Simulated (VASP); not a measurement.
# CrCoPt2 (P4/mmm) in VASP: single point with PBEsol

Aim: the single point of CrCoPt2 with PBEsol.

Program: VASP 6.6.1. These are calculated values, not measurements. Logs are shortened: lines on timing, memory, paths and dates and some standing lists are left out, and cuts for length are marked.

**1. The cell of the first run**

It takes space group P4/mmm (No. 123, tetragonal). The conventional cell has a = 3.819 Å, b = 3.819 Å, c = 3.746 Å, α = 90.00°, β = 90.00°, γ = 90.00°. Cr (site symmetry 4/mmm) has 8 Pt at 2.67 Å and 4 Co at 2.70 Å within 3.5 Å. Within 3.5 Å of Co (site symmetry 4/mmm) lie 8 Pt at 2.67 Å and 4 Cr at 2.70 Å. Within 3.5 Å of Pt (site symmetry mmm) lie 4 Cr at 2.67 Å and 4 Co at 2.67 Å and 4 Pt at 2.70 Å.

**2. Single point, PBEsol, collinear spin, ferrimagnetic start**

Input file INCAR:

```
SYSTEM = CrCoPt2
PREC     = Accurate       ! precision mode
ENCUT    = 520            ! plane-wave cutoff, eV
EDIFF    = 1E-6           ! SCF threshold, eV
ISMEAR   = -1             ! smearing method
SIGMA    = 0.1            ! smearing width, eV
LREAL    = .FALSE.        ! projectors in reciprocal space
LASPH    = .TRUE.         ! aspherical terms in the spheres
NELM     = 150            ! most SCF steps
ALGO     = Normal         ! electronic algorithm
ISIF     = 2              ! what is computed and relaxed
LWAVE    = .FALSE.        ! write WAVECAR
LCHARG   = .FALSE.        ! write CHGCAR
ISPIN    = 2              ! spin polarisation
MAGMOM   = 2.6 -1.4 0 0   ! initial moments
LORBIT   = 11             ! projections on sites
LMAXMIX  = 4              ! l up to which the mixer works
GGA      = PS             ! functional
NBANDS   = 32             ! bands
```

Input file KPOINTS:

```
Automatic mesh
0
G
  10 10 10
  0 0 0
```

Input file POSCAR:

```
CrCoPt2
1.0
    3.8190000000      0.0000000000      0.0000000000
    0.0000000000      3.8190000000      0.0000000000
    0.0000000000      0.0000000000      3.7460000000
Cr Co Pt
1 1 2
Direct
    0.0000000000      0.0000000000      0.0000000000
    0.5000000000      0.5000000000      0.0000000000
    0.0000000000      0.5000000000      0.5000000000
    0.5000000000      0.0000000000      0.5000000000
```

Potentials or basis: VASP PAW PBE potentials, release 64 (Cr_pv, Co, Pt).

Run with:

```sh
cat potpaw_PBE.64/Cr_pv/POTCAR potpaw_PBE.64/Co/POTCAR potpaw_PBE.64/Pt/POTCAR > POTCAR
mpirun -np 1 vasp_std > vasp.out
```

OUTCAR:

```text
SYSTEM = CrCoPt2
   PREC = Accurate
   ENCUT = 520
   EDIFF = 1E-6
   ISMEAR = -1
   LREAL = .FALSE.
   LASPH = .TRUE.
   NELM = 150
   ISIF = 2
   ISPIN = 2
   LORBIT = 11
   GGA = PS

 ion  position               nearest neighbor table
   1  0.000  0.000  0.000-   3 2.67   4 2.67   3 2.67   4 2.67   3 2.67   3 2.67   4 2.67   4 2.67
                             2 2.70   2 2.70   2 2.70   2 2.70
   2  0.500  0.500  0.000-   3 2.67   4 2.67   3 2.67   4 2.67   4 2.67   4 2.67   3 2.67   3 2.67
                             1 2.70   1 2.70   1 2.70   1 2.70
   3  0.000  0.500  0.500-   1 2.67   2 2.67   1 2.67   2 2.67   1 2.67   1 2.67   2 2.67   2 2.67
                             4 2.70   4 2.70   4 2.70   4 2.70
   4  0.500  0.000  0.500-   1 2.67   2 2.67   1 2.67   2 2.67   2 2.67   2 2.67   1 2.67   1 2.67
                             3 2.70   3 2.70   3 2.70   3 2.70

  LATTYP: Found a simple tetragonal cell.
 ALAT       =     3.8190000000
 C/A-ratio  =     0.9808850484

  Lattice vectors:

 A1 = (   3.8190000000,   0.0000000000,   0.0000000000)
 A2 = (   0.0000000000,   3.8190000000,   0.0000000000)
 A3 = (   0.0000000000,   0.0000000000,   3.7460000000)

Analysis of symmetry for initial positions (statically):
=====================================================================
 Subroutine PRICEL returns:
 Original cell was already a primitive cell.

 Routine SETGRP: Setting up the symmetry group for a
 simple tetragonal supercell.

 Subroutine GETGRP returns: Found 16 space group operations
 (whereof 16 operations were pure point group operations)
 out of a pool of 16 trial point group operations.

The static configuration has the point symmetry D_4h.

Analysis of symmetry for dynamics (positions and initial velocities):
=====================================================================
 Subroutine PRICEL returns:
 Original cell was already a primitive cell.

 Routine SETGRP: Setting up the symmetry group for a
 simple tetragonal supercell.

 Subroutine GETGRP returns: Found 16 space group operations
 (whereof 16 operations were pure point group operations)
 out of a pool of 16 trial point group operations.

The dynamic configuration has the point symmetry D_4h.

Analysis of structural, dynamic, and magnetic symmetry:
=====================================================================
 Subroutine PRICEL returns:
 Original cell was already a primitive cell.

 Routine SETGRP: Setting up the symmetry group for a
 simple tetragonal supercell.

 Subroutine GETGRP returns: Found 16 space group operations
 (whereof 16 operations were pure point group operations)
 out of a pool of 16 trial point group operations.

The overall configuration has the point symmetry D_4h.

 Subroutine INISYM returns: Found 16 space group operations
 (whereof 16 operations are pure point group operations),
[... 132 lines left out ...]
  energy-cutoff  :      520.00
  volume of cell :       54.63
 maximum number of plane-waves:      1488
   NGX = 15   NGY = 15   NGZ = 13

 number of electron      40.9999980 magnetization       1.1771107

 Free energy of the ion-electron system (eV)
  ---------------------------------------------------
  ext. energy  EPLUGINS =         0.00000000
  ---------------------------------------------------
  free energy    TOTEN  =       -32.62383010 eV

  energy without entropy =      -32.47977699  energy(sigma->0) =      -32.55180355

 E-fermi :  10.6076     XC(G=0): -13.4039

 val. band max:       10.6069124793   @ k =   0.4000   0.4000   0.2000
 cond. band min:      10.6084834982   @ k =   0.2000   0.0000   0.5000
 fundamental gap:      0.0015710188
 Fermi energy:        10.6075519075

 spin component 1

 k-point     1 :       0.0000    0.0000    0.0000
  band No.  band energies     occupation
      1     -33.6430      1.00000
      2     -33.6362      1.00000
      3     -33.6362      1.00000
      4       0.8218      1.00000
      5       3.5347      1.00000
      6       4.2810      1.00000
[... 829 lines left out ...]
     31      20.9947      0.00000
     32      21.8278      0.00000

 [... further k-points ...]

 spin component 2

 k-point     1 :       0.0000    0.0000    0.0000
  band No.  band energies     occupation
      1     -30.9991      1.00000
      2     -30.9673      1.00000
      3     -30.9673      1.00000
      4       0.9589      1.00000
      5       3.6451      1.00000
      6       4.2560      1.00000
[... 829 lines left out ...]
     31      21.2799      0.00000
     32      22.0361      0.00000

 [... further k-points ...]

------------------------ aborting loop because EDIFF is reached ----------------------------------------

  FORCE on cell =-STRESS in cart. coord.  units (eV):
  Direction    XX          YY          ZZ          XY          YZ          ZX
  --------------------------------------------------------------------------------------
  -------------------------------------------------------------------------------------
  Total       -2.2361483     -2.2361483     -2.9025581      0.0000000      0.0000000     -0.0000000
  in kB      -65.5758751    -65.5758751    -85.1185894      0.0000000      0.0000000     -0.0000000
  external PRESSURE =     -72.0901132 kB  Pullay stress =       0.0000000 kB

 VOLUME and BASIS-vectors are now :
 -----------------------------------------------------------------------------
  energy-cutoff  :      520.00
  volume of cell :       54.63
      direct lattice vectors                 reciprocal lattice vectors
     3.819000000  0.000000000  0.000000000     0.261848651  0.000000000  0.000000000
     0.000000000  3.819000000  0.000000000     0.000000000  0.261848651  0.000000000
     0.000000000  0.000000000  3.746000000     0.000000000  0.000000000  0.266951415

 POSITION                                       TOTAL-FORCE (eV/Angst)
 -----------------------------------------------------------------------------------
      0.00000      0.00000      0.00000         0.000000      0.000000      0.000000
      1.90950      1.90950      0.00000         0.000000      0.000000      0.000000
      0.00000      1.90950      1.87300         0.000000      0.000000      0.000000
      1.90950      0.00000      1.87300         0.000000      0.000000      0.000000
 -----------------------------------------------------------------------------------
    total drift:                                0.000000      0.000000      0.000000

  FREE ENERGIE OF THE ION-ELECTRON SYSTEM (eV)
  ---------------------------------------------------
  free  energy   TOTEN  =       -32.6238301033 eV

  energy  without entropy=      -32.4797769930  energy(sigma->0) =      -32.55180355

 total charge

# of ion       s       p       d       tot
------------------------------------------
    1        0.332   6.289   4.057  10.677
    2        0.415   0.451   7.252   8.118
    3        0.725   0.697   8.017   9.439
    4        0.725   0.697   8.017   9.439
--------------------------------------------------
tot          2.197   8.134  27.343  37.674

 magnetization (x)

# of ion       s       p       d       tot
------------------------------------------
    1        0.021   0.047   2.586   2.654
    2       -0.012  -0.013  -1.365  -1.391
    3       -0.006   0.017  -0.131  -0.120
    4       -0.006   0.017  -0.131  -0.120
--------------------------------------------------
tot         -0.004   0.067   0.959   1.023
```

Wall time 4.8 min (1 thread of Intel Xeon Platinum 8488C (Sapphire Rapids), shared host); peak memory 0.44 GiB.

Results:

```
Free energy                                           : -32.6238 eV
Pressure                                              : -7.2 GPa
Net moment                                            : 1.18 μB per cell
Site moments                                          : Cr +2.65; Co -1.39; Pt -0.12 μB
Valence electrons inside the program's atomic spheres : Cr 10.68; Co 8.12; Pt 9.44
```

Caveat: the cell stands under tension; an empty level that is flat over the whole mesh marks a ghost state of the potentials, not a band; the PAW data sets were made with another functional, which shifts forces and pressure a little; spin-orbit coupling is left out, which moves the levels of the heavy elements.
